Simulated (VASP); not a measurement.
# Ru (P6_3/mmc) in VASP: relaxation of cell and atoms with r2SCAN

Aim: the relaxation of cell and atoms of Ru with r2SCAN.

Program: VASP 6.6.1. These are calculated values, not measurements. Logs are shortened: lines on timing, memory, paths and dates and some standing lists are left out, and cuts for length are marked.

### Step 1. The cell of the first run

Symmetry: P6_3/mmc, No. 194, hexagonal system. The conventional cell has a = 2.706 Å, b = 2.706 Å, c = 4.282 Å, α = 90.00°, β = 90.00°, γ = 120.00°. Ru (site symmetry -6m2) has 12 Ru at 2.65 to 2.71 Å within 3.5 Å.

### Step 2. Relaxation of cell and atoms, r2SCAN, target pressure 8 GPa, at which the enthalpy is minimised

File POSCAR:

```
Ru
1.0
    2.7058000000      0.0000000000      0.0000000000
   -1.3529000000      2.3432920000      0.0000000000
    0.0000000000      0.0000000000      4.2819000000
Ru
2
Direct
    0.3333333333      0.6666666667      0.2500000000
    0.6666666667      0.3333333333      0.7500000000
```

File INCAR.step1:

```
ALGO     = Normal         # electronic algorithm
EDIFF    = 1E-4           # SCF threshold, eV
ENCUT    = 600            # plane-wave cutoff, eV
GGA      = PE             # functional
ISMEAR   = -1             # smearing method
LASPH    = T              # aspherical terms in the spheres
LCHARG   = F              # write CHGCAR
LREAL    = F              # projectors in reciprocal space
LWAVE    = T              # write WAVECAR
NELM     = 80             # most SCF steps
PREC     = Accurate       # precision mode
SIGMA    = 0.1            # smearing width, eV
```

File INCAR.step2:

```
ALGO     = Normal         # electronic algorithm
EDIFF    = 1E-6           # SCF threshold, eV
EDIFFG   = -0.05          # ionic threshold
ENCUT    = 600            # plane-wave cutoff, eV
IBRION   = 2              # ionic algorithm
ISIF     = 3              # what is computed and relaxed
ISMEAR   = -1             # smearing method
ISTART   = 1            
LASPH    = T              # aspherical terms in the spheres
LCHARG   = F              # write CHGCAR
LMIXTAU  = T            
LREAL    = F              # projectors in reciprocal space
LWAVE    = F              # write WAVECAR
METAGGA  = R2SCAN         # meta-GGA
NELM     = 80             # most SCF steps
NSW      = 80             # ionic steps
PREC     = Accurate       # precision mode
PSTRESS  = 80.0         
SIGMA    = 0.1            # smearing width, eV
```

File KPOINTS:

```
k-points
0
Gamma
  16 16 9
```

Potentials or basis: VASP PAW PBE potentials, release 64 (Ru_pv).

Command:

```bash
> cat potpaw_PBE.64/Ru_pv/POTCAR > POTCAR
> cp INCAR.step1 INCAR
> mpirun -np 1 vasp_std > vasp.out
> cp INCAR.step2 INCAR
> mpirun -np 1 vasp_std > vasp.out
```

OUTCAR:

```text
EDIFF = 1E-6
   EDIFFG = -0.05
   ENCUT = 600
   IBRION = 2
   ISIF = 3
   ISMEAR = -1
   ISTART = 1
   LASPH = T
   LREAL = F
   METAGGA = R2SCAN
   NELM = 80
   NSW = 80
   PREC = Accurate
   PSTRESS = 80.0

 ion  position               nearest neighbor table
   1  0.333  0.667  0.250-   2 2.65   2 2.65   2 2.65   2 2.65   2 2.65   2 2.65
   2  0.667  0.333  0.750-   1 2.65   1 2.65   1 2.65   1 2.65   1 2.65   1 2.65

  LATTYP: Found a hexagonal cell.
 ALAT       =     2.7058000000
 C/A-ratio  =     1.5824894671

  Lattice vectors:

 A1 = (   2.7058000000,   0.0000000000,   0.0000000000)
 A2 = (  -1.3529000000,   2.3432920000,   0.0000000000)
 A3 = (   0.0000000000,   0.0000000000,   4.2819000000)

Analysis of symmetry for initial positions (statically):
=====================================================================
 Subroutine PRICEL returns:
 Original cell was already a primitive cell.

 Routine SETGRP: Setting up the symmetry group for a
 hexagonal supercell.

 Subroutine GETGRP returns: Found 24 space group operations
 (whereof 12 operations were pure point group operations)
 out of a pool of 24 trial point group operations.

The static configuration has the point symmetry D_3d.
 The point group associated with its full space group is D_6h.

Analysis of symmetry for dynamics (positions and initial velocities):
=====================================================================
 Subroutine PRICEL returns:
 Original cell was already a primitive cell.

 Routine SETGRP: Setting up the symmetry group for a
 hexagonal supercell.

 Subroutine GETGRP returns: Found 24 space group operations
 (whereof 12 operations were pure point group operations)
 out of a pool of 24 trial point group operations.

The dynamic configuration has the point symmetry D_3d.
 The point group associated with its full space group is D_6h.

 Subroutine INISYM returns: Found 24 space group operations
 (whereof 12 operations are pure point group operations),
 and found     1 'primitive' translations

----------------------------------------------------------------------------------------

                                     Primitive cell

  volume of cell :      27.1493

  direct lattice vectors                    reciprocal lattice vectors
     2.705800000  0.000000000  0.000000000     0.369576465  0.213375030  0.000000000
[... 86 lines left out ...]
   EDIFF  = 0.1E-05   stopping-criterion for ELM
   LREAL  =      F    real-space projection
   EDIFFG = -.5E-01   stopping-criterion for IOM
   NSW    =     80    number of steps for IOM
   IBRION =      2    ionic relax: 0-MD 1-quasi-New 2-CG
   NFREE  =      1    steps in history (QN), initial steepest desc. (CG)
   ISIF   =      3    stress and relaxation
   ISYM   =      2    0-nonsym 1-usesym 2-fastsym
   POTIM  = 0.5000    time-step for ionic-motion
   TEBEG  =    0.0;   TEEND  =   0.0 temperature during run
   PSTRESS=   80.0 pullay stress
   NELECT =      28.0000    total number of electrons
   NUPDOWN=      -1.0000    fix difference up-down
   EMIN   =  10.00;   EMAX   =-10.00  energy-range for DOS
   EFERMI =   0.00;   METHOD = LEGACY
   ISMEAR =    -1;   SIGMA  =   0.10  broadening in eV -4-tet -1-fermi 0-gaus
   EFERMI_NEDOS =   21; number of points for ismear=-14 and -15
   IALGO  =     38    algorithm
   IMIX   =      4    mixing-type and parameters
     AMIX     =   0.40;   BMIX     =  1.00
     AMIX_MAG =   1.60;   BMIX_MAG =  1.00
  volume/ion in A,a.u.               =      13.57        91.61
  Fermi-wavevector in a.u.,A,eV,Ry     =   1.654022  3.125648 37.222669  2.735789
  Thomas-Fermi vector in A             =   2.742361
   LORBIT       =      0    0 simple, 1 ext, 2 COOP (PROOUT), +10 PAW based schemes
   METAGGA = R2SCAN    functional components
   LHFCALC =     F    Hartree Fock is set to
   AEXX    =    0.0000 exact exchange contribution
   IVDW    =     0    specifies the selected vdW correction
   LEPSILON=     F    determine dielectric tensor
   LRPA    =     F    only Hartree local field effects (RPA)
 conjugate gradient relaxation of ions
 non-spin polarized calculation
  energy-cutoff  :      600.00
  volume of cell :       27.15
 maximum number of plane-waves:       935
 NGX is ok and might be reduce to    24
   NGX = 11   NGY = 11   NGZ = 17

--------------------------------------- Ionic step        1  -------------------------------------------

 number of electron      28.0000002 magnetization

 Free energy of the ion-electron system (eV)
  ---------------------------------------------------
  ext. energy  EPLUGINS =         0.00000000
  ---------------------------------------------------
  free energy    TOTEN  =       -50.88028716 eV

  energy without entropy =      -50.83048063  energy(sigma->0) =      -50.85538389

------------------------ aborting loop because EDIFF is reached ----------------------------------------

  FORCE on cell =-STRESS in cart. coord.  units (eV):
  Direction    XX          YY          ZZ          XY          YZ          ZX
  --------------------------------------------------------------------------------------
  -------------------------------------------------------------------------------------
  Total        0.0563851      0.0563852     -0.3245674      0.0000000      0.0000000      0.0000000
  in kB        3.3274891      3.3274904    -19.1538813      0.0000000      0.0000000      0.0000000
  external PRESSURE =     -84.1663006 kB  Pullay stress =      80.0000000 kB
[... 101 lines left out ...]
--------------------------------------- Ionic step        4  -------------------------------------------

 number of electron      27.9999995 magnetization

 Free energy of the ion-electron system (eV)
  ---------------------------------------------------
  ext. energy  EPLUGINS =         0.00000000
  ---------------------------------------------------
  free energy    TOTEN  =       -50.86608568 eV

  energy without entropy =      -50.81849843  energy(sigma->0) =      -50.84229206

 E-fermi :  13.1880     XC(G=0): -15.5787

 val. band max:       13.1848691383   @ k =   0.0625   0.0000   0.0000
 cond. band min:      13.2168388255   @ k =   0.2500   0.0625   0.2222
 fundamental gap:      0.0319696872
 Fermi energy:        13.1880075343

 k-point     1 :       0.0000    0.0000    0.0000
  band No.  band energies     occupation
      1     -32.0205      2.00000
      2     -30.9352      2.00000
      3     -30.9352      2.00000
      4     -30.7363      2.00000
      5     -30.7363      2.00000
      6     -30.6825      2.00000
[... 481 lines left out ...]
      5     -30.9823      2.00000
      6     -30.9462      2.00000
[... 10 lines left out ...]
     17      15.9401      0.00000
     18      21.5801      0.00000

 [... further k-points ...]
[... 5 lines left out ...]
  --------------------------------------------------------------------------------------
  -------------------------------------------------------------------------------------
  Total        1.3721409      1.3721415      1.2461019     -0.0000000      0.0000000      0.0000000
  in kB       82.9159733     82.9160061     75.2996648     -0.0000000      0.0000000      0.0000000
  external PRESSURE =       0.3772148 kB  Pullay stress =      80.0000000 kB
[... 21 lines left out ...]
  energy  without entropy=      -50.8184984318  energy(sigma->0) =      -50.84229206

  enthalpy is  TOTEN    =       -49.5421999466 eV   P V=        1.3238857350

 reached required accuracy - stopping structural energy minimisation
```

OSZICAR.step1:

```text
N       E                     dE             d eps       ncg     rms          rms(c)
DAV:   1     0.309556202514E+03    0.30956E+03   -0.19523E+04  5400   0.192E+03
DAV:   2    -0.124002643367E+02   -0.32196E+03   -0.31613E+03  5684   0.524E+02
DAV:   3    -0.197421879162E+02   -0.73419E+01   -0.70900E+01  5724   0.835E+01
DAV:   4    -0.198370904718E+02   -0.94903E-01   -0.94400E-01  6484   0.764E+00
DAV:   5    -0.198381388345E+02   -0.10484E-02   -0.10483E-02  5872   0.848E-01    0.178E+01
DAV:   6    -0.185866798232E+02    0.12515E+01   -0.33435E+00  5466   0.192E+01    0.474E+00
DAV:   7    -0.184990057723E+02    0.87674E-01   -0.27901E-01  5552   0.502E+00    0.110E+00
DAV:   8    -0.184907003960E+02    0.83054E-02   -0.71651E-03  5532   0.102E+00    0.234E-01
DAV:   9    -0.184906037170E+02    0.96679E-04   -0.61118E-04  6122   0.272E-01
   1 F= -.18490604E+02 E0= -.18464373E+02  d E =-.524619E-01
```

It took 23 min on 1 thread of Oxide Virtual Turin-like, shared host; peak memory 0.19 GiB.

Results:

```
Free energy                                            : -50.8661 eV
Relaxed volume                                         : 13.26 Å³/atom
Relaxed cell                                           : a = 2.686 Å, b = 2.686 Å, c = 4.242 Å, α = 90.00°, β = 90.00°, γ = 120.00°
Space group after relaxing (to 0.05 Å)                 : P6_3/mmc (No. 194)
Energy change on relaxing (the enthalpy is what falls) : +7.1 meV/atom
Ionic steps                                            : 4
Pressure after relaxing                                : 8.0 GPa
Band gap on the k mesh                                 : zero (band 14 reaches 14.89 eV, above the bottom of band 15 at 11.47 eV)
```

Stress tensor (GPa, compression positive):
```
8.29 0.00 0.00
0.00 8.29 0.00
0.00 0.00 7.53
```

The path:
| step | energy change (eV) | largest force (eV/Å) | pressure (GPa) | volume (Å³) |
| --- | --- | --- | --- | --- |
| 1 | 0.0000 | 0.0000 | -0.42 | 27.15 |
| 2 | 0.3417 | 0.0000 | 45.09 | 24.44 |
| 3 | 0.0132 | 0.0000 | 7.72 | 26.53 |
| 4 | 0.0142 | 0.0000 | 8.04 | 26.51 |

Final structure:
```
Ru
1.0
     2.68642    0.00000    0.00000
    -1.34321    2.32650    0.00000
     0.00000    0.00000    4.24223
Ru
2
Cartesian
  0.0000 1.5510 1.0606
  1.3432 0.7755 3.1817
```

Levels at points of the mesh, in eV from the Fermi level:
```tsv
k point	band 11	band 12	band 13	band 14	band 15	band 16	band 17	band 18
(0.00, 0.00, 0.00)	-2.61	-2.09	-2.09	-1.55	-1.55	1.26	1.26	1.39
(0.50, 0.00, 0.00)	-2.25	-1.94	-1.64	1.51	1.96	2.06	4.35	6.57
```

Caveat: the cell is relaxed towards a set pressure, so the enthalpy falls and the energy may rise; the PAW data sets were made with another functional, which shifts forces and pressure a little; the relaxation stopped at a loose force limit of 0.05 eV/Å, so its end isn't a converged minimum.
